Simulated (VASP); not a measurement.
# Li3Au in VASP: notebook

Li3Au is run at these levels: PBEsol; tasks: single point, relaxation of cell and atoms.

All numbers are computed with VASP 6.6.1; they aren't measurements. Logs are shortened: lines on timing, memory, paths and dates and some standing lists are left out, and cuts for length are marked.

### Step 1. The cell of the first run

Symmetry: R-3m, No. 166, trigonal system. Conventional cell: a = 4.529 Å, b = 4.529 Å, c = 10.634 Å, α = 90.00°, β = 90.00°, γ = 120.00°. Within 3.5 Å of Li (site symmetry 3m) lie 4 Au at 2.65 to 2.76 Å and 10 Li at 2.66 to 3.16 Å. Within 3.5 Å of Li (site symmetry -3m) lie 8 Li at 2.66 to 2.76 Å and 6 Au at 3.16 Å. Within 3.5 Å of Au (site symmetry -3m) lie 14 Li at 2.65 to 3.16 Å.

### Step 2. Single point, PBEsol (biaxial strain in the a-b plane: +3.0 %, then relaxed in part)

INCAR reads:

```
ALGO = Fast
EDIFF = 1E-6
ENCUT = 520
GGA = PS
ISIF = 2
ISMEAR = 0
LASPH = True
LCHARG = False
LREAL = False
LWAVE = False
NBANDS = 18
NELM = 100
PREC = Accurate
SIGMA = 0.1
```

KPOINTS reads:

```
k-points
0
Gamma
  14 14 14
```

POSCAR reads:

```
Li3Au
1.0
    0.0000000000      3.2024623107      3.2024623107
    3.2024623107      0.0000000000      3.2024623107
    3.1140168112      3.1140168112      0.0884454995
Li Au
3 1
Direct
    0.2496204964      0.2496204964      0.2511385107
    0.7503795036      0.7503795036      0.7488614893
    0.5000000000      0.5000000000      0.5000000000
    0.0000000000      0.0000000000      0.0000000000
```

Potentials or basis: VASP PAW PBE potentials, release 64 (Li_sv, Au).

Launch:

```bash
$ cat potpaw_PBE.64/Li_sv/POTCAR potpaw_PBE.64/Au/POTCAR > POTCAR
$ mpirun -np 1 vasp_std > vasp.out
```

OUTCAR:

```text
EDIFF = 1E-6
   ENCUT = 520
   GGA = PS
   ISIF = 2
   ISMEAR = 0
   LASPH = True
   LREAL = False
   NELM = 100
   PREC = Accurate

 ion  position               nearest neighbor table
   1  0.250  0.250  0.251-   4 2.65   4 2.76   4 2.76   4 2.76
   2  0.750  0.750  0.749-   4 2.65   4 2.76   4 2.76   4 2.76
   3  0.500  0.500  0.500-
   4  0.000  0.000  0.000-   2 2.65   1 2.65   2 2.76   1 2.76   2 2.76   2 2.76   1 2.76   1 2.76

  LATTYP: Found a trigonal (rhomboedric) cell.
 ALAT       =     4.4047728667
 COS(alpha) =     0.4714074754

  Lattice vectors:

 A1 = (   3.1140168112,  -0.0884454995,  -3.1140168112)
 A2 = (  -0.0884454995,   3.1140168112,  -3.1140168112)
 A3 = (   3.1140168112,   3.1140168112,   0.0884454995)

Analysis of symmetry for initial positions (statically):
=====================================================================
 Subroutine PRICEL returns:
 Original cell was already a primitive cell.

 Routine SETGRP: Setting up the symmetry group for a
 trigonal (rhombohedral) supercell.

 Subroutine GETGRP returns: Found 12 space group operations
 (whereof 12 operations were pure point group operations)
 out of a pool of 12 trial point group operations.

The static configuration has the point symmetry D_3d.

Analysis of symmetry for dynamics (positions and initial velocities):
=====================================================================
 Subroutine PRICEL returns:
 Original cell was already a primitive cell.

 Routine SETGRP: Setting up the symmetry group for a
 trigonal (rhombohedral) supercell.

 Subroutine GETGRP returns: Found 12 space group operations
 (whereof 12 operations were pure point group operations)
 out of a pool of 12 trial point group operations.

The dynamic configuration has the point symmetry D_3d.

 Subroutine INISYM returns: Found 12 space group operations
 (whereof 12 operations are pure point group operations),
 and found     1 'primitive' translations

----------------------------------------------------------------------------------------

                                     Primitive cell

  volume of cell :      62.9662

  direct lattice vectors                    reciprocal lattice vectors
     0.000000000  3.202462311  3.202462311    -0.158379033  0.153880691  0.158379033
     3.202462311  0.000000000  3.202462311     0.153880691 -0.158379033  0.158379033
     3.114016811  3.114016811  0.088445499     0.162877375  0.162877375 -0.162877375

  length of vectors
     4.528965633  4.528965633  4.404772867     0.271748236  0.271748236  0.282111890

  position of ions in fractional coordinates (direct lattice)
     0.249620496  0.249620496  0.251138511
     0.750379504  0.750379504  0.748861489
     0.500000000  0.500000000  0.500000000
     0.000000000  0.000000000  0.000000000

  ion indices of the primitive-cell ions
   primitive index   ion index
                 1           1
                 2           2
                 3           3
                 4           4

----------------------------------------------------------------------------------------

 KPOINTS: k-points

Automatic generation of k-mesh.
 Grid dimensions read from file:
 generate k-points for:   14   14   14

 Generating k-lattice:

  Cartesian coordinates                     Fractional coordinates (reciprocal lattice)
    -0.011312788  0.010991478  0.011312788     0.071428571  0.000000000 -0.000000000
     0.010991478 -0.011312788  0.011312788     0.000000000  0.071428571 -0.000000000
     0.011634098  0.011634098 -0.011634098     0.000000000  0.000000000  0.071428571

  Length of vectors
     0.019410588  0.019410588  0.020150849

  Shift w.r.t. Gamma in fractional coordinates (k-lattice)
     0.000000000  0.000000000  0.000000000

 Subroutine IBZKPT returns following result:
 ===========================================

 Found    288 irreducible k-points:

 Following reciprocal coordinates:
            Coordinates               Weight
  0.000000  0.000000  0.000000      1.000000
  0.071429  0.000000 -0.000000      6.000000
  0.142857  0.000000 -0.000000      6.000000
  0.214286  0.000000  0.000000      6.000000
  0.285714  0.000000  0.000000      6.000000
  0.357143  0.000000  0.000000      6.000000
[... 16 lines left out ...]
  0.214286  0.142857 -0.000000     12.000000
  0.285714  0.142857  0.000000     12.000000
 [... further k-points ...]
   k-points           NKPTS =    288   k-points in BZ     NKDIM =    288   number of bands    NBANDS=     18
   number of dos      NEDOS =    301   number of ions     NIONS =      4
   total plane-waves  NPLWV =  46656
   dimension x,y,z NGX =    36 NGY =   36 NGZ =   36
   dimension x,y,z NGXF=    72 NGYF=   72 NGZF=   72
   ions per type =               3   1
   NGX,Y,Z   is equivalent  to a cutoff of  13.21, 13.21, 13.59 a.u.
   NGXF,Y,Z  is equivalent  to a cutoff of  26.43, 26.43, 27.17 a.u.
 SYSTEM =  unknown system
   PREC   = accura    normal or accurate (medium, high low for compatibility)
   ISTART =      0    job   : 0-new  1-cont  2-samecut
   ICHARG =      2    charge: 1-file 2-atom 10-const
   ISPIN  =      1    spin polarized calculation?
   LNONCOLLINEAR =      F non collinear calculations
   LSORBIT =      F    spin-orbit coupling
   LASPH  =      T    aspherical Exc in radial PAW
   ENCUT  =  520.0 eV  38.22 Ry    6.18 a.u.   8.42  8.42  8.19*2*pi/ulx,y,z
   NELM   =    100;   NELMIN=  2; NELMDL= -5     # of ELM steps
   EDIFF  = 0.1E-05   stopping-criterion for ELM
   LREAL  =      F    real-space projection
   EDIFFG = 0.1E-04   stopping-criterion for IOM
   NSW    =      0    number of steps for IOM
   IBRION =     -1    ionic relax: 0-MD 1-quasi-New 2-CG
   NFREE  =      0    steps in history (QN), initial steepest desc. (CG)
   ISIF   =      2    stress and relaxation
   ISYM   =      2    0-nonsym 1-usesym 2-fastsym
   POTIM  = 0.5000    time-step for ionic-motion
   TEBEG  =    0.0;   TEEND  =   0.0 temperature during run
   PSTRESS=    0.0 pullay stress
   NELECT =      20.0000    total number of electrons
   NUPDOWN=      -1.0000    fix difference up-down
   EMIN   =  10.00;   EMAX   =-10.00  energy-range for DOS
   EFERMI =   0.00;   METHOD = LEGACY
   ISMEAR =     0;   SIGMA  =   0.10  broadening in eV -4-tet -1-fermi 0-gaus
   EFERMI_NEDOS =   21; number of points for ismear=-14 and -15
   IALGO  =     68    algorithm
   IMIX   =      4    mixing-type and parameters
     AMIX     =   0.40;   BMIX     =  1.00
     AMIX_MAG =   1.60;   BMIX_MAG =  1.00
  volume/ion in A,a.u.               =      15.74       106.23
  Fermi-wavevector in a.u.,A,eV,Ry     =   1.116989  2.110804 16.975518  1.247665
  Thomas-Fermi vector in A             =   2.253608
   LORBIT       =      0    0 simple, 1 ext, 2 COOP (PROOUT), +10 PAW based schemes
   GGA     = PS    functional components
   LHFCALC =     F    Hartree Fock is set to
   AEXX    =    0.0000 exact exchange contribution
   IVDW    =     0    specifies the selected vdW correction
   LEPSILON=     F    determine dielectric tensor
   LRPA    =     F    only Hartree local field effects (RPA)
 non-spin polarized calculation
 RMM-DIIS sequential band-by-band and
 Gauss-broadening in eV      SIGMA  =   0.10
  energy-cutoff  :      520.00
  volume of cell :       62.97
 maximum number of plane-waves:      1723
 NGX is ok and might be reduce to    36
   NGX = 17   NGY = 17   NGZ = 17

 number of electron      19.9999995 magnetization

 Free energy of the ion-electron system (eV)
  ---------------------------------------------------
  ext. energy  EPLUGINS =         0.00000000
  ---------------------------------------------------
  free energy    TOTEN  =       -11.27602970 eV

  energy without entropy =      -11.26817386  energy(sigma->0) =      -11.27210178

 E-fermi :   3.4757     XC(G=0):  -9.1588

 val. band max:        3.4699299260   @ k =   0.3571   0.2143   0.0000
 cond. band min:       3.4762784070   @ k =  -0.2143   0.0000   0.2143
 fundamental gap:      0.0063484810
 Fermi energy:         3.4756749132

 k-point     1 :       0.0000    0.0000    0.0000
  band No.  band energies     occupation
      1     -42.2960      2.00000
      2     -41.7069      2.00000
      3     -41.6937      2.00000
      4      -2.4589      2.00000
      5      -0.9640      2.00000
      6      -0.9634      2.00000
[... 10 lines left out ...]
     17      10.2658      0.00000
     18      10.2659      0.00000

 k-point     2 :       0.0714    0.0000   -0.0000
  band No.  band energies     occupation
      1     -42.2959      2.00000
      2     -41.7067      2.00000
      3     -41.6939      2.00000
      4      -2.4146      2.00000
      5      -0.9597      2.00000
      6      -0.9551      2.00000
[... 10 lines left out ...]
     17      10.1272      0.00000
     18      10.3736      0.00000

 k-point     3 :       0.1429    0.0000   -0.0000
  band No.  band energies     occupation
      1     -42.2957      2.00000
      2     -41.7062      2.00000
      3     -41.6944      2.00000
      4      -2.2853      2.00000
      5      -0.9448      2.00000
      6      -0.9351      2.00000
[... 10 lines left out ...]
     17      10.0609      0.00000
     18      10.6518      0.00000

 k-point     4 :       0.2143    0.0000    0.0000
  band No.  band energies     occupation
      1     -42.2954      2.00000
      2     -41.7055      2.00000
      3     -41.6952      2.00000
      4      -2.0847      2.00000
      5      -0.9176      2.00000
      6      -0.9117      2.00000
[... 375 lines left out ...]
      4      -2.2192      2.00000
      5      -0.9621      2.00000
      6      -0.9015      2.00000
[... 10 lines left out ...]
     17      11.3756      0.00000
     18      11.4338      0.00000

 k-point    23 :       0.2143    0.1429   -0.0000
  band No.  band energies     occupation
      1     -42.2954      2.00000
      2     -41.7056      2.00000
      3     -41.6951      2.00000
      4      -2.0644      2.00000
      5      -0.9549      2.00000
      6      -0.8733      2.00000
[... 10 lines left out ...]
     17      11.5099      0.00000
     18      12.1612      0.00000

 k-point    24 :       0.2857    0.1429    0.0000
  band No.  band energies     occupation
      1     -42.2951      2.00000
      2     -41.7049      2.00000
      3     -41.6960      2.00000
      4      -1.8499      2.00000
      5      -0.9304      2.00000
      6      -0.8623      2.00000
[... 10 lines left out ...]
     17      11.5896      0.00000
     18      12.7834      0.00000

 [... further k-points ...]
[... 5 lines left out ...]
  --------------------------------------------------------------------------------------
  -------------------------------------------------------------------------------------
  Total       -0.6567634     -0.6567634     -0.6567634      0.3006444     -0.3006444     -0.3006444
  in kB      -16.7113765    -16.7113765    -16.7113765      7.6499107     -7.6499107     -7.6499107
  external PRESSURE =     -16.7113765 kB  Pullay stress =       0.0000000 kB

 VOLUME and BASIS-vectors are now :
 -----------------------------------------------------------------------------
  energy-cutoff  :      520.00
  volume of cell :       62.97
      direct lattice vectors                 reciprocal lattice vectors
     0.000000000  3.202462311  3.202462311    -0.158379033  0.153880691  0.158379033
     3.202462311  0.000000000  3.202462311     0.153880691 -0.158379033  0.158379033
     3.114016811  3.114016811  0.088445499     0.162877375  0.162877375 -0.162877375

 POSITION                                       TOTAL-FORCE (eV/Angst)
 -----------------------------------------------------------------------------------
      1.58145      1.58145      1.62101        -0.000142     -0.000142      0.000142
      4.73503      4.73503      4.87236         0.000142      0.000142     -0.000142
      3.15824      3.15824      3.24669         0.000000      0.000000      0.000000
      0.00000      0.00000      0.00000        -0.000000     -0.000000     -0.000000
 -----------------------------------------------------------------------------------
    total drift:                                0.000000      0.000000      0.000000

  FREE ENERGIE OF THE ION-ELECTRON SYSTEM (eV)
  ---------------------------------------------------
  free  energy   TOTEN  =       -11.2760297008 eV

  energy  without entropy=      -11.2681738596  energy(sigma->0) =      -11.27210178
```

It took 13 min on 1 thread of AMD EPYC 7R43 (Zen 3), shared host; peak memory 0.39 GiB.

What came out:

```yaml
Free_energy: -11.2760 eV
Band_gap_on_the_k_mesh: zero (bands 10 and 11 overlap by 4.55 eV)
```

Caveat: the cell differs from its parent crystal (biaxial strain in the a-b plane: +3.0 %, then relaxed in part); the cutoff is under 1.25 times the usual one of these potentials, so pressure, stress and relaxed cells hold a basis-set (Pulay) error; the PAW data sets were made with another functional, which shifts forces and pressure a little; spin-orbit coupling is left out, which moves the levels of the heavy elements.

### Step 3. Relaxation of cell and atoms, PBEsol

This run uses another cell than the first one, of 15.64 Å³/atom.

INCAR reads:

```
PREC = Accurate
ENCUT = 600
EDIFF = 1E-6
ISMEAR = 0
SIGMA = 0.1
LREAL = False
LASPH = True
NELM = 60
ALGO = Normal
ISIF = 3
LWAVE = False
LCHARG = False
GGA = PS
IBRION = 2
NSW = 100
EDIFFG = -0.005
```

KPOINTS reads:

```
Automatic mesh
0
Gamma
  12 12 12
```

POSCAR reads:

```
Li3Au
1.0
    0.0000000000      3.1510000000      3.1510000000
    3.1510000000      0.0000000000      3.1510000000
    3.1510000000      3.1510000000      0.0000000000
Li Au
3 1
Direct
    0.2500000000      0.2500000000      0.2500000000
    0.7500000000      0.7500000000      0.7500000000
    0.5000000000      0.5000000000      0.5000000000
    0.0000000000      0.0000000000      0.0000000000
```

Potentials or basis: VASP PAW PBE potentials, release 64 (Li_sv, Au).

Launch:

```bash
$ cat potpaw_PBE.64/Li_sv/POTCAR potpaw_PBE.64/Au/POTCAR > POTCAR
$ mpirun -np 1 vasp_std > vasp.out
```

Run time: 4.6 min. Hardware: 1 thread of AMD EPYC 7R43 (Zen 3), shared host; peak memory 0.22 GiB.

It converged, with:

* Free energy: -11.3071 eV
* Relaxed volume: 14.96 Å³/atom
* Relaxed cell: a = 4.390 Å, b = 4.390 Å, c = 4.390 Å, α = 60.00°, β = 60.00°, γ = 60.00°
* Space group after relaxing (to 0.1 Å): Fm-3m (No. 225)
* Energy gained by relaxing: 3.4 meV/atom
* Ionic steps: 4
* Pressure after relaxing: 0.0 GPa
* Band gap on the k mesh: zero (bands 10 and 11 overlap by 4.72 eV)

The path:
| step | energy change (eV) | largest force (eV/Å) | pressure (GPa) | volume (Å³) |
| --- | --- | --- | --- | --- |
| 1 | 0.0000 | 0.0000 | -1.51 | 62.57 |
| 2 | -0.0097 | 0.0000 | -0.82 | 61.24 |
| 3 | -0.0135 | 0.0000 | -0.09 | 59.98 |
| 4 | -0.0135 | 0.0000 | -0.01 | 59.82 |

Final structure:
```
Li Au
1.0
     0.00000    3.10414    3.10414
     3.10414    0.00000    3.10414
     3.10414    3.10414    0.00000
Li Au
3 1
Direct
  0.25000 0.25000 0.25000
  0.75000 0.75000 0.75000
  0.50000 0.50000 0.50000
  0.00000 0.00000 0.00000
```

Levels at points of the mesh, in eV from the Fermi level:
```
           k point  band 6  band 7  band 8  band 9  band 10  band 11  band 12  band 13  band 14
(0.00, 0.00, 0.00)   -4.61   -4.61   -4.21   -4.21     4.06     4.06     4.06     5.99     5.99
(0.50, 0.00, 0.00)   -4.57   -4.10   -4.10   -3.67    -2.15     3.03     3.03     4.61     4.61
(0.50, 0.50, 0.00)   -4.10   -4.10   -4.05   -3.19    -1.41     0.00     0.00     4.04     6.54
```

Caveat: the cutoff is under 1.25 times the usual one of these potentials, so pressure, stress and relaxed cells hold a basis-set (Pulay) error; the PAW data sets were made with another functional, which shifts forces and pressure a little; spin-orbit coupling is left out, which moves the levels of the heavy elements.

[end of part 1 of 2]

The gap in the log of VASP goes by the Fermi energy; the results here count the filled bands.